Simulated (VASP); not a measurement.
# Na3Hg (P6_3/mmc) in VASP: single point with PBEsol

Aim: the single point of Na3Hg with PBEsol.

All numbers are computed with VASP 6.6.1; they aren't measurements. Logs are shortened: lines on timing, memory, paths and dates and some standing lists are left out, and cuts for length are marked.

## (1) The cell of the first run

The structure is hexagonal, space group P6_3/mmc (No. 194). The conventional cell has a = 6.929 Å, b = 6.929 Å, c = 5.443 Å, α = 90.00°, β = 90.00°, γ = 120.00°. Na (site symmetry mm2) has 8 Na at 3.29 to 3.64 Å and 4 Hg at 3.32 to 3.47 Å within 4.3 Å. Within 4.4 Å of Hg (site symmetry -6m2) lie 12 Na at 3.32 to 3.47 Å.

## (2) Single point, PBEsol

INCAR reads:

```
SYSTEM = Na3Hg
PREC = Accurate
ENCUT = 500
EDIFF = 1E-6
ISMEAR = -1
SIGMA = 0.05
LREAL = .FALSE.
LASPH = .TRUE.
NELM = 120
ALGO = Normal
ISIF = 2
LWAVE = .FALSE.
LCHARG = .FALSE.
GGA = PS
NBANDS = 43
GGA_COMPAT = .FALSE.
```

KPOINTS reads:

```
Automatic mesh
0
G
  4 4 4
  0 0 0
```

POSCAR reads:

```
Na3Hg
1.0
    6.9286822300      0.0000000000      0.0000000000
   -3.4643411200      6.0004148300      0.0000000000
    0.0000000000      0.0000000000      5.4425884100
Na Hg
6 2
Direct
    0.3503951800      0.1751975900      0.7500000000
    0.8248024100      0.1751975900      0.7500000000
    0.8248024100      0.6496048200      0.7500000000
    0.6496048200      0.8248024100      0.2500000000
    0.1751975900      0.8248024100      0.2500000000
    0.1751975900      0.3503951800      0.2500000000
    0.6666666700      0.3333333300      0.2500000000
    0.3333333300      0.6666666700      0.7500000000
```

Potentials or basis: VASP PAW PBE potentials, release 64 (Na_pv, Hg).

On the command line:

```sh
$ cat potpaw_PBE.64/Na_pv/POTCAR potpaw_PBE.64/Hg/POTCAR > POTCAR
$ mpirun -np 1 vasp_std > vasp.out
```

OUTCAR:

```text
SYSTEM = Na3Hg
   PREC = Accurate
   ENCUT = 500
   EDIFF = 1E-6
   ISMEAR = -1
   LREAL = .FALSE.
   LASPH = .TRUE.
   NELM = 120
   ISIF = 2
   GGA = PS

 ion  position               nearest neighbor table
   1  0.350  0.175  0.750-   7 3.32   7 3.32
   2  0.825  0.175  0.750-   7 3.32   7 3.32
   3  0.825  0.650  0.750-   7 3.32   7 3.32
   4  0.650  0.825  0.250-   8 3.32   8 3.32
   5  0.175  0.825  0.250-   8 3.32   8 3.32
   6  0.175  0.350  0.250-   8 3.32   8 3.32
   7  0.667  0.333  0.250-   2 3.32   2 3.32   1 3.32   1 3.32   3 3.32   3 3.32
   8  0.333  0.667  0.750-   5 3.32   5 3.32   4 3.32   4 3.32   6 3.32   6 3.32

  LATTYP: Found a hexagonal cell.
 ALAT       =     6.9286822300
 C/A-ratio  =     0.7855156622

  Lattice vectors:

 A1 = (   6.9286822300,   0.0000000000,   0.0000000000)
 A2 = (  -3.4643411200,   6.0004148300,   0.0000000000)
 A3 = (   0.0000000000,   0.0000000000,   5.4425884100)

Analysis of symmetry for initial positions (statically):
=====================================================================
 Subroutine PRICEL returns:
 Original cell was already a primitive cell.

 Routine SETGRP: Setting up the symmetry group for a
 hexagonal supercell.

 Subroutine GETGRP returns: Found 24 space group operations
 (whereof 12 operations were pure point group operations)
 out of a pool of 24 trial point group operations.

The static configuration has the point symmetry D_3d.
 The point group associated with its full space group is D_6h.

Analysis of symmetry for dynamics (positions and initial velocities):
=====================================================================
 Subroutine PRICEL returns:
 Original cell was already a primitive cell.

 Routine SETGRP: Setting up the symmetry group for a
 hexagonal supercell.

 Subroutine GETGRP returns: Found 24 space group operations
 (whereof 12 operations were pure point group operations)
 out of a pool of 24 trial point group operations.

The dynamic configuration has the point symmetry D_3d.
 The point group associated with its full space group is D_6h.

 Subroutine INISYM returns: Found 24 space group operations
 (whereof 12 operations are pure point group operations),
 and found     1 'primitive' translations

----------------------------------------------------------------------------------------

                                     Primitive cell

  volume of cell :     226.2754

  direct lattice vectors                    reciprocal lattice vectors
     6.928682230  0.000000000  0.000000000     0.144327589  0.083327572  0.000000000
    -3.464341120  6.000414830  0.000000000     0.000000000  0.166655144  0.000000000
     0.000000000  0.000000000  5.442588410     0.000000000  0.000000000  0.183736106

  length of vectors
     6.928682230  6.928682236  5.442588410     0.166655145  0.166655144  0.183736106

  position of ions in fractional coordinates (direct lattice)
     0.350395180  0.175197590  0.750000000
     0.824802410  0.175197590  0.750000000
     0.824802410  0.649604820  0.750000000
     0.649604820  0.824802410  0.250000000
     0.175197590  0.824802410  0.250000000
     0.175197590  0.350395180  0.250000000
     0.666666670  0.333333330  0.250000000
     0.333333330  0.666666670  0.750000000

  ion indices of the primitive-cell ions
   primitive index   ion index
                 1           1
                 2           2
                 3           3
                 4           4
                 5           5
                 6           6
                 7           7
                 8           8

----------------------------------------------------------------------------------------

 KPOINTS: Automatic mesh

Automatic generation of k-mesh.
 Grid dimensions read from file:
 generate k-points for:    4    4    4

 Generating k-lattice:

  Cartesian coordinates                     Fractional coordinates (reciprocal lattice)
     0.036081897  0.020831893  0.000000000     0.250000000  0.000000000  0.000000000
     0.000000000  0.041663786  0.000000000     0.000000000  0.250000000  0.000000000
     0.000000000  0.000000000  0.045934026     0.000000000  0.000000000  0.250000000

  Length of vectors
     0.041663786  0.041663786  0.045934026

  Shift w.r.t. Gamma in fractional coordinates (k-lattice)
     0.000000000  0.000000000  0.000000000

 Subroutine IBZKPT returns following result:
 ===========================================

 Found     12 irreducible k-points:

 Following reciprocal coordinates:
            Coordinates               Weight
  0.000000  0.000000  0.000000      1.000000
  0.250000  0.000000  0.000000      6.000000
  0.500000  0.000000  0.000000      3.000000
  0.250000  0.250000  0.000000      6.000000
  0.000000  0.000000  0.250000      2.000000
  0.250000  0.000000  0.250000     12.000000
  0.500000  0.000000  0.250000      6.000000
  0.250000  0.250000  0.250000     12.000000
  0.000000  0.000000  0.500000      1.000000
  0.250000  0.000000  0.500000      6.000000
  0.500000  0.000000  0.500000      3.000000
  0.250000  0.250000  0.500000      6.000000
   k-points           NKPTS =     12   k-points in BZ     NKDIM =     12   number of bands    NBANDS=     43
   number of dos      NEDOS =    301   number of ions     NIONS =      8
   total plane-waves  NPLWV = 116640
   dimension x,y,z NGX =    54 NGY =   54 NGZ =   40
   dimension x,y,z NGXF=   108 NGYF=  108 NGZF=   80
   ions per type =               6   2
   NGX,Y,Z   is equivalent  to a cutoff of  12.96, 12.96, 12.22 a.u.
   NGXF,Y,Z  is equivalent  to a cutoff of  25.91, 25.91, 24.44 a.u.
 SYSTEM =  Na3Hg
   PREC   = accura    normal or accurate (medium, high low for compatibility)
   ISTART =      0    job   : 0-new  1-cont  2-samecut
   ICHARG =      2    charge: 1-file 2-atom 10-const
   ISPIN  =      1    spin polarized calculation?
   LNONCOLLINEAR =      F non collinear calculations
   LSORBIT =      F    spin-orbit coupling
   LASPH  =      T    aspherical Exc in radial PAW
   ENCUT  =  500.0 eV  36.75 Ry    6.06 a.u.  12.63 12.63  9.92*2*pi/ulx,y,z
   NELM   =    120;   NELMIN=  2; NELMDL= -5     # of ELM steps
   EDIFF  = 0.1E-05   stopping-criterion for ELM
   LREAL  =      F    real-space projection
   EDIFFG = 0.1E-04   stopping-criterion for IOM
   NSW    =      0    number of steps for IOM
   IBRION =     -1    ionic relax: 0-MD 1-quasi-New 2-CG
   NFREE  =      0    steps in history (QN), initial steepest desc. (CG)
   ISIF   =      2    stress and relaxation
   ISYM   =      2    0-nonsym 1-usesym 2-fastsym
   POTIM  = 0.5000    time-step for ionic-motion
   TEBEG  =    0.0;   TEEND  =   0.0 temperature during run
   PSTRESS=    0.0 pullay stress
   NELECT =      66.0000    total number of electrons
   NUPDOWN=      -1.0000    fix difference up-down
   EMIN   =  10.00;   EMAX   =-10.00  energy-range for DOS
   EFERMI =   0.00;   METHOD = LEGACY
   ISMEAR =    -1;   SIGMA  =   0.05  broadening in eV -4-tet -1-fermi 0-gaus
   EFERMI_NEDOS =   21; number of points for ismear=-14 and -15
   IALGO  =     38    algorithm
   IMIX   =      4    mixing-type and parameters
     AMIX     =   0.40;   BMIX     =  1.00
     AMIX_MAG =   1.60;   BMIX_MAG =  1.00
  volume/ion in A,a.u.               =      28.28       190.87
  Fermi-wavevector in a.u.,A,eV,Ry     =   1.085701  2.051678 16.037829  1.178747
  Thomas-Fermi vector in A             =   2.221821
   LORBIT       =      0    0 simple, 1 ext, 2 COOP (PROOUT), +10 PAW based schemes
   GGA     = PS    functional components
   LHFCALC =     F    Hartree Fock is set to
   AEXX    =    0.0000 exact exchange contribution
   IVDW    =     0    specifies the selected vdW correction
   LEPSILON=     F    determine dielectric tensor
   LRPA    =     F    only Hartree local field effects (RPA)
 non-spin polarized calculation
  energy-cutoff  :      500.00
  volume of cell :      226.28
 maximum number of plane-waves:      5804
 NGX is ok and might be reduce to    54
   NGX = 25   NGY = 25   NGZ = 19

 number of electron      65.9999937 magnetization

 Free energy of the ion-electron system (eV)
  ---------------------------------------------------
  ext. energy  EPLUGINS =         0.00000000
  ---------------------------------------------------
  free energy    TOTEN  =       -10.69748511 eV

  energy without entropy =      -10.67881949  energy(sigma->0) =      -10.68815230

 E-fermi :   1.2863     XC(G=0):  -7.9362

 val. band max:        1.2577077748   @ k =   0.2500   0.0000   0.0000
 cond. band min:       1.3764665676   @ k =   0.5000   0.0000   0.5000
 fundamental gap:      0.1187587928
 Fermi energy:         1.2862930405

 k-point     1 :       0.0000    0.0000    0.0000
  band No.  band energies     occupation
      1     -23.3829      2.00000
      2     -23.3684      2.00000
      3     -23.3590      2.00000
      4     -23.3399      2.00000
      5     -23.3399      2.00000
      6     -23.3381      2.00000
[... 35 lines left out ...]
     42       6.1700      0.00000
     43       6.1700      0.00000

 k-point     2 :       0.2500    0.0000    0.0000
  band No.  band energies     occupation
      1     -23.3765      2.00000
      2     -23.3647      2.00000
      3     -23.3568      2.00000
      4     -23.3428      2.00000
      5     -23.3397      2.00000
      6     -23.3391      2.00000
[... 35 lines left out ...]
     42       5.5847      0.00000
     43       5.9608      0.00000

 k-point     3 :       0.5000    0.0000    0.0000
  band No.  band energies     occupation
      1     -23.3657      2.00000
      2     -23.3640      2.00000
      3     -23.3535      2.00000
      4     -23.3438      2.00000
      5     -23.3432      2.00000
      6     -23.3377      2.00000
[... 367 lines left out ...]
      6     -23.3422      2.00000
[... 35 lines left out ...]
     42       5.9882      0.00000
     43       6.3551      0.00000

 k-point    12 :       0.2500    0.2500    0.5000
  band No.  band energies     occupation
      1     -23.3656      2.00000
      2     -23.3656      2.00000
      3     -23.3491      2.00000
      4     -23.3491      2.00000
      5     -23.3412      2.00000
      6     -23.3412      2.00000
[... 35 lines left out ...]
     42       6.1628      0.00000
     43       6.8484      0.00000

------------------------ aborting loop because EDIFF is reached ----------------------------------------

  FORCE on cell =-STRESS in cart. coord.  units (eV):
  Direction    XX          YY          ZZ          XY          YZ          ZX
  --------------------------------------------------------------------------------------
  -------------------------------------------------------------------------------------
  Total       -0.2918470     -0.2918470     -0.3574420      0.0000000      0.0000000     -0.0000000
  in kB       -2.0664665     -2.0664665     -2.5309223      0.0000000      0.0000000     -0.0000000
  external PRESSURE =      -2.2212851 kB  Pullay stress =       0.0000000 kB

 VOLUME and BASIS-vectors are now :
 -----------------------------------------------------------------------------
  energy-cutoff  :      500.00
  volume of cell :      226.28
      direct lattice vectors                 reciprocal lattice vectors
     6.928682230  0.000000000  0.000000000     0.144327589  0.083327572  0.000000000
    -3.464341120  6.000414830  0.000000000     0.000000000  0.166655144  0.000000000
     0.000000000  0.000000000  5.442588410     0.000000000  0.000000000  0.183736106

 POSITION                                       TOTAL-FORCE (eV/Angst)
 -----------------------------------------------------------------------------------
      1.82083      1.05126      4.08194         0.002841      0.001640     -0.000000
      5.10785      1.05126      4.08194        -0.002841      0.001640     -0.000000
      3.46434      3.89790      4.08194         0.000000     -0.003280      0.000000
      1.64351      4.94916      1.36065        -0.002841     -0.001640      0.000000
     -1.64351      4.94916      1.36065         0.002841     -0.001640     -0.000000
     -0.00000      2.10252      1.36065        -0.000000      0.003280      0.000000
      3.46434      2.00014      1.36065         0.000000     -0.000000      0.000000
     -0.00000      4.00028      4.08194         0.000000      0.000000      0.000000
 -----------------------------------------------------------------------------------
    total drift:                               -0.000013      0.000007      0.000000

  FREE ENERGIE OF THE ION-ELECTRON SYSTEM (eV)
  ---------------------------------------------------
  free  energy   TOTEN  =       -10.6974851087 eV

  energy  without entropy=      -10.6788194918  energy(sigma->0) =      -10.68815230
```

It took 1.9 min on 1 thread of Intel Xeon 8481C, shared host; peak memory 0.37 GiB.

Results:

```
Free energy            : -10.6975 eV
Pressure               : -0.2 GPa
Largest force          : 0.003 eV/Å
Band gap on the k mesh : zero (bands 33 and 34 overlap by 1.74 eV)
```

Forces in eV/Å, atoms in the order of the input:
```
Na   0.003  0.002  0.000
Na  -0.003  0.002  0.000
Na   0.000 -0.003  0.000
Na  -0.003 -0.002  0.000
Na   0.003 -0.002  0.000
Na   0.000  0.003  0.000
Hg   0.000  0.000  0.000
Hg   0.000  0.000  0.000
```

Levels at points of the mesh, in eV from the Fermi level:
| k point | band 29 | band 30 | band 31 | band 32 | band 33 | band 34 | band 35 | band 36 | band 37 | band 38 |
| --- | --- | --- | --- | --- | --- | --- | --- | --- | --- | --- |
| (0.00, 0.00, 0.00) | -5.89 | -4.06 | -0.55 | -0.48 | -0.48 | 0.14 | 0.36 | 0.36 | 1.95 | 2.79 |
| (0.50, 0.00, 0.00) | -5.31 | -4.81 | -1.99 | -1.22 | 0.86 | 0.90 | 1.42 | 1.44 | 2.15 | 3.07 |
| (0.00, 0.00, 0.50) | -4.90 | -4.90 | -0.82 | -0.82 | 0.48 | 0.48 | 0.48 | 0.48 | 0.99 | 0.99 |
| (0.50, 0.00, 0.50) | -4.66 | -4.66 | -1.85 | -1.85 | -0.13 | -0.13 | 0.09 | 0.09 | 2.96 | 2.96 |

Caveat: the PAW data sets were made with another functional, which shifts forces and pressure a little; spin-orbit coupling is left out, which moves the levels of the heavy elements.

The gap in the log of VASP goes by the Fermi energy; the results here count the filled bands.